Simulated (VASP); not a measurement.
# ReB2 (P6_3/mmc) in VASP: relaxation of cell and atoms with r2SCAN

Aim: the relaxation of cell and atoms of ReB2 with r2SCAN.

Program: VASP 6.6.1. These are calculated values, not measurements. Logs are shortened: lines on timing, memory, paths and dates and some standing lists are left out, and cuts for length are marked.

## 1. The cell of the first run

It takes space group P6_3/mmc (No. 194, hexagonal). Conventional cell: a = 2.900 Å, b = 2.900 Å, c = 7.478 Å, α = 90.00°, β = 90.00°, γ = 120.00°. Within 2.9 Å of Re (site symmetry -6m2) lie 8 B at 2.23 to 2.26 Å and 6 Re at 2.90 Å. B (site symmetry 3m) has 3 B at 1.82 Å and 4 Re at 2.23 to 2.26 Å within 2.4 Å.

## 2. Relaxation of cell and atoms, r2SCAN

Contents of POSCAR:

```
ReB2
1.0
    2.9000000000      0.0000000000      0.0000000000
   -1.4500000000      2.5114736700      0.0000000000
    0.0000000000      0.0000000000      7.4780000000
Re B
2 4
Direct
    0.3333333300      0.6666666700      0.2500000000
    0.6666666700      0.3333333300      0.7500000000
    0.3333333300      0.6666666700      0.5480000000
    0.6666666700      0.3333333300      0.0480000000
    0.3333333300      0.6666666700      0.9520000000
    0.6666666700      0.3333333300      0.4520000000
```

Contents of INCAR.step1:

```
PREC = Accurate
ENCUT = 600
ISMEAR = -1
SIGMA = 0.1
LREAL = False
LASPH = True
NELM = 80
GGA = PE
ALGO = Normal
EDIFF = 1E-4
LWAVE = True
LCHARG = False
```

Contents of INCAR.step2:

```
PREC = Accurate
ENCUT = 600
EDIFF = 1E-7
ISMEAR = -1
SIGMA = 0.1
LREAL = False
LASPH = True
NELM = 80
ALGO = Normal
ISIF = 3
LWAVE = False
LCHARG = False
METAGGA = R2SCAN
LMIXTAU = True
IBRION = 2
NSW = 80
EDIFFG = -0.01
ISTART = 1
```

Contents of KPOINTS:

```
Automatic mesh
0
Gamma
  12 12 5
```

Potentials or basis: VASP PAW PBE potentials, release 64 (Re, B).

Launch:

```bash
$ cat potpaw_PBE.64/Re/POTCAR potpaw_PBE.64/B/POTCAR > POTCAR
$ cp INCAR.step1 INCAR
$ mpirun -np 1 vasp_std > vasp.out
$ cp INCAR.step2 INCAR
$ mpirun -np 1 vasp_std > vasp.out
```

OUTCAR:

```text
PREC = Accurate
   ENCUT = 600
   EDIFF = 1E-7
   ISMEAR = -1
   LREAL = False
   LASPH = True
   NELM = 80
   ISIF = 3
   METAGGA = R2SCAN
   IBRION = 2
   NSW = 80
   EDIFFG = -0.01
   ISTART = 1

 ion  position               nearest neighbor table
   1  0.333  0.667  0.250-   3 2.23   5 2.23   4 2.26   6 2.26   4 2.26   6 2.26   4 2.26   6 2.26

   2  0.667  0.333  0.750-   4 2.23   6 2.23   3 2.26   5 2.26   3 2.26   5 2.26   5 2.26   3 2.26

   3  0.333  0.667  0.548-   6 1.82   6 1.82   6 1.82   1 2.23   2 2.26   2 2.26   2 2.26
   4  0.667  0.333  0.048-   5 1.82   5 1.82   5 1.82   2 2.23   1 2.26   1 2.26   1 2.26
   5  0.333  0.667  0.952-   4 1.82   4 1.82   4 1.82   1 2.23   2 2.26   2 2.26   2 2.26
   6  0.667  0.333  0.452-   3 1.82   3 1.82   3 1.82   2 2.23   1 2.26   1 2.26   1 2.26

  LATTYP: Found a hexagonal cell.
 ALAT       =     2.9000000000
 C/A-ratio  =     2.5786206897

  Lattice vectors:

 A1 = (   2.9000000000,   0.0000000000,   0.0000000000)
 A2 = (  -1.4500000000,   2.5114736700,   0.0000000000)
 A3 = (   0.0000000000,   0.0000000000,   7.4780000000)

Analysis of symmetry for initial positions (statically):
=====================================================================
 Subroutine PRICEL returns:
 Original cell was already a primitive cell.

 Routine SETGRP: Setting up the symmetry group for a
 hexagonal supercell.

 Subroutine GETGRP returns: Found 24 space group operations
 (whereof 12 operations were pure point group operations)
 out of a pool of 24 trial point group operations.

The static configuration has the point symmetry D_3d.
 The point group associated with its full space group is D_6h.

Analysis of symmetry for dynamics (positions and initial velocities):
=====================================================================
 Subroutine PRICEL returns:
 Original cell was already a primitive cell.

 Routine SETGRP: Setting up the symmetry group for a
 hexagonal supercell.

 Subroutine GETGRP returns: Found 24 space group operations
 (whereof 12 operations were pure point group operations)
 out of a pool of 24 trial point group operations.

The dynamic configuration has the point symmetry D_3d.
 The point group associated with its full space group is D_6h.

 Subroutine INISYM returns: Found 24 space group operations
 (whereof 12 operations are pure point group operations),
 and found     1 'primitive' translations

----------------------------------------------------------------------------------------

                                     Primitive cell

  volume of cell :      54.4643

  direct lattice vectors                    reciprocal lattice vectors
     2.900000000  0.000000000  0.000000000     0.344827586  0.199086300  0.000000000
    -1.450000000  2.511473670  0.000000000     0.000000000  0.398172600  0.000000000
     0.000000000  0.000000000  7.478000000     0.000000000  0.000000000  0.133725595

  length of vectors
     2.900000000  2.899999999  7.478000000     0.398172599  0.398172600  0.133725595

  position of ions in fractional coordinates (direct lattice)
     0.333333330  0.666666670  0.250000000
     0.666666670  0.333333330  0.750000000
     0.333333330  0.666666670  0.548000000
     0.666666670  0.333333330  0.048000000
     0.333333330  0.666666670  0.952000000
     0.666666670  0.333333330  0.452000000

  ion indices of the primitive-cell ions
   primitive index   ion index
                 1           1
                 2           2
                 3           3
                 4           4
                 5           5
                 6           6

----------------------------------------------------------------------------------------

 KPOINTS: Automatic mesh

Automatic generation of k-mesh.
 Grid dimensions read from file:
 generate k-points for:   12   12    5

 Generating k-lattice:

  Cartesian coordinates                     Fractional coordinates (reciprocal lattice)
     0.028735632  0.016590525  0.000000000     0.083333333  0.000000000  0.000000000
     0.000000000  0.033181050  0.000000000     0.000000000  0.083333333  0.000000000
     0.000000000  0.000000000  0.026745119     0.000000000  0.000000000  0.200000000

  Length of vectors
     0.033181050  0.033181050  0.026745119

  Shift w.r.t. Gamma in fractional coordinates (k-lattice)
     0.000000000  0.000000000  0.000000000

 Subroutine IBZKPT returns following result:
 ===========================================

 Found     57 irreducible k-points:

 Following reciprocal coordinates:
            Coordinates               Weight
  0.000000  0.000000  0.000000      1.000000
  0.083333  0.000000  0.000000      6.000000
  0.166667  0.000000  0.000000      6.000000
  0.250000 -0.000000  0.000000      6.000000
  0.333333  0.000000  0.000000      6.000000
  0.416667 -0.000000  0.000000      6.000000
[... 16 lines left out ...]
  0.250000 -0.000000  0.200000     12.000000
  0.333333  0.000000  0.200000     12.000000
 [... further k-points ...]
   k-points           NKPTS =     57   k-points in BZ     NKDIM =     57   number of bands    NBANDS=     17
   number of dos      NEDOS =    301   number of ions     NIONS =      6
   total plane-waves  NPLWV =  34560
   dimension x,y,z NGX =    24 NGY =   24 NGZ =   60
   dimension x,y,z NGXF=    48 NGYF=   48 NGZF=  120
   ions per type =               2   4
   NGX,Y,Z   is equivalent  to a cutoff of  13.76, 13.76, 13.34 a.u.
   NGXF,Y,Z  is equivalent  to a cutoff of  27.52, 27.52, 26.68 a.u.
 SYSTEM =  unknown system
   PREC   = accura    normal or accurate (medium, high low for compatibility)
   ISTART =      1    job   : 0-new  1-cont  2-samecut
   ICHARG =      0    charge: 1-file 2-atom 10-const
   ISPIN  =      1    spin polarized calculation?
   LNONCOLLINEAR =      F non collinear calculations
   LSORBIT =      F    spin-orbit coupling
   LASPH  =      T    aspherical Exc in radial PAW
   ENCUT  =  600.0 eV  44.10 Ry    6.64 a.u.   5.79  5.79 14.94*2*pi/ulx,y,z
   NELM   =     80;   NELMIN=  2; NELMDL=  0     # of ELM steps
   EDIFF  = 0.1E-06   stopping-criterion for ELM
   LREAL  =      F    real-space projection
   EDIFFG = -.1E-01   stopping-criterion for IOM
   NSW    =     80    number of steps for IOM
   IBRION =      2    ionic relax: 0-MD 1-quasi-New 2-CG
   NFREE  =      1    steps in history (QN), initial steepest desc. (CG)
   ISIF   =      3    stress and relaxation
   ISYM   =      2    0-nonsym 1-usesym 2-fastsym
   POTIM  = 0.5000    time-step for ionic-motion
   TEBEG  =    0.0;   TEEND  =   0.0 temperature during run
   PSTRESS=    0.0 pullay stress
   NELECT =      26.0000    total number of electrons
   NUPDOWN=      -1.0000    fix difference up-down
   EMIN   =  10.00;   EMAX   =-10.00  energy-range for DOS
   EFERMI =   0.00;   METHOD = LEGACY
   ISMEAR =    -1;   SIGMA  =   0.10  broadening in eV -4-tet -1-fermi 0-gaus
   EFERMI_NEDOS =   21; number of points for ismear=-14 and -15
   IALGO  =     38    algorithm
   IMIX   =      4    mixing-type and parameters
     AMIX     =   0.40;   BMIX     =  1.00
     AMIX_MAG =   1.60;   BMIX_MAG =  1.00
  volume/ion in A,a.u.               =       9.08        61.26
  Fermi-wavevector in a.u.,A,eV,Ry     =   1.279466  2.417839 22.273173  1.637032
  Thomas-Fermi vector in A             =   2.411949
   LORBIT       =      0    0 simple, 1 ext, 2 COOP (PROOUT), +10 PAW based schemes
   METAGGA = R2SCAN    functional components
   LHFCALC =     F    Hartree Fock is set to
   AEXX    =    0.0000 exact exchange contribution
   IVDW    =     0    specifies the selected vdW correction
   LEPSILON=     F    determine dielectric tensor
   LRPA    =     F    only Hartree local field effects (RPA)
 conjugate gradient relaxation of ions
 non-spin polarized calculation
  energy-cutoff  :      600.00
  volume of cell :       54.46
 maximum number of plane-waves:      1840
 NGX is ok and might be reduce to    24
   NGX = 11   NGY = 11   NGZ = 29

--------------------------------------- Ionic step        1  -------------------------------------------

 number of electron      25.9999999 magnetization

 Free energy of the ion-electron system (eV)
  ---------------------------------------------------
  ext. energy  EPLUGINS =         0.00000000
  ---------------------------------------------------
  free energy    TOTEN  =      -136.94971199 eV

  energy without entropy =     -136.91356021  energy(sigma->0) =     -136.93163610

------------------------ aborting loop because EDIFF is reached ----------------------------------------

  FORCE on cell =-STRESS in cart. coord.  units (eV):
  Direction    XX          YY          ZZ          XY          YZ          ZX
  --------------------------------------------------------------------------------------
  -------------------------------------------------------------------------------------
  Total        0.6800219      0.6800219     -0.0429248      0.0000000      0.0000000      0.0000000
  in kB       20.0042096     20.0042096     -1.2627198      0.0000000      0.0000000      0.0000000
  external PRESSURE =      12.9152331 kB  Pullay stress =       0.0000000 kB
[... 185 lines left out ...]
  energy  without entropy=     -136.9153596995  energy(sigma->0) =     -136.93331872

--------------------------------------- Ionic step        6  -------------------------------------------

 number of electron      26.0000000 magnetization

 Free energy of the ion-electron system (eV)
  ---------------------------------------------------
  ext. energy  EPLUGINS =         0.00000000
  ---------------------------------------------------
  free energy    TOTEN  =      -136.95138968 eV

  energy without entropy =     -136.91536844  energy(sigma->0) =     -136.93337906

 E-fermi :   7.9234     XC(G=0): -14.1556

 val. band max:        7.9065948656   @ k =   0.2500   0.0833   0.0000
 cond. band min:       7.9690461269   @ k =   0.0833   0.0000   0.0000
 fundamental gap:      0.0624512613
 Fermi energy:         7.9234240715

 k-point     1 :       0.0000    0.0000    0.0000
  band No.  band energies     occupation
      1      -7.0930      2.00000
      2      -4.8229      2.00000
      3      -2.5402      2.00000
      4       0.6780      2.00000
      5       4.1847      2.00000
      6       4.2267      2.00000
[... 9 lines left out ...]
     16      10.4687      0.00000
     17      12.1845      0.00000
[... 443 lines left out ...]
      1      -4.6885      2.00000
      2      -3.5681      2.00000
      3       0.1312      2.00000
      4       0.6920      2.00000
      5       1.2061      2.00000
      6       2.3540      2.00000
[... 9 lines left out ...]
     16      10.1311      0.00000
     17      12.8327      0.00000

 [... further k-points ...]

------------------------ aborting loop because EDIFF is reached ----------------------------------------

  FORCE on cell =-STRESS in cart. coord.  units (eV):
  Direction    XX          YY          ZZ          XY          YZ          ZX
  --------------------------------------------------------------------------------------
  -------------------------------------------------------------------------------------
  Total       -0.0045016     -0.0045016      0.0116805     -0.0000000      0.0000000     -0.0000000
  in kB       -0.1318661     -0.1318661      0.3421579     -0.0000000      0.0000000     -0.0000000
  external PRESSURE =       0.0261419 kB  Pullay stress =       0.0000000 kB
[... 21 lines left out ...]
  FREE ENERGIE OF THE ION-ELECTRON SYSTEM (eV)
  ---------------------------------------------------
  free  energy   TOTEN  =      -136.9513896802 eV

  energy  without entropy=     -136.9153684395  energy(sigma->0) =     -136.93337906

 reached required accuracy - stopping structural energy minimisation
```

It took 12 min on 1 thread of Intel Xeon 8259CL, shared host; peak memory 0.25 GiB.

Results:

* Free energy: -136.9514 eV
* Relaxed volume: 9.12 Å³/atom
* Relaxed cell: a = 2.907 Å, b = 2.907 Å, c = 7.473 Å, α = 90.00°, β = 90.00°, γ = 120.00°
* Space group after relaxing (to 0.1 Å): P6_3/mmc (No. 194)
* Energy gained by relaxing: 0.3 meV/atom
* Ionic steps: 6
* Pressure after relaxing: 0.0 GPa
* Band gap on the k mesh: zero (bands 13 and 14 overlap by 2.21 eV)

Forces in eV/Å, atoms in the order of the input:
```
Re   0.000  0.000  0.000
Re   0.000  0.000  0.000
B    0.000  0.000  0.002
B    0.000  0.000  0.002
B    0.000  0.000 -0.002
B    0.000  0.000 -0.002
```

Step by step:
```csv
step,energy change (eV),largest force (eV/Å),pressure (GPa),volume (Å³)
1,0.0000,0.0334,1.29,54.46
2,0.0012,0.0375,-2.04,55.04
3,-0.0016,0.0026,-0.17,54.71
4,-0.0016,0.0022,-0.19,54.72
5,-0.0016,0.0091,0.31,54.66
6,-0.0017,0.0023,0.00,54.69
```

Final structure:
```xyz
6
Lattice="2.9071 0.0000 0.0000 -1.4535 2.5176 0.0000 0.0000 0.0000 7.4730" Properties=species:S:1:pos:R:3 pbc="T T T"
Re    0.0000    1.6784    1.8683
Re    1.4535    0.8392    5.6048
B     0.0000    1.6784    4.0945
B     1.4535    0.8392    0.3579
B     0.0000    1.6784    7.1151
B     1.4535    0.8392    3.3786
```

Caveat: the PAW data sets were made with another functional, which shifts forces and pressure a little; spin-orbit coupling is left out, which moves the levels of the heavy elements.

The gap in the log of VASP goes by the Fermi energy; the results here count the filled bands.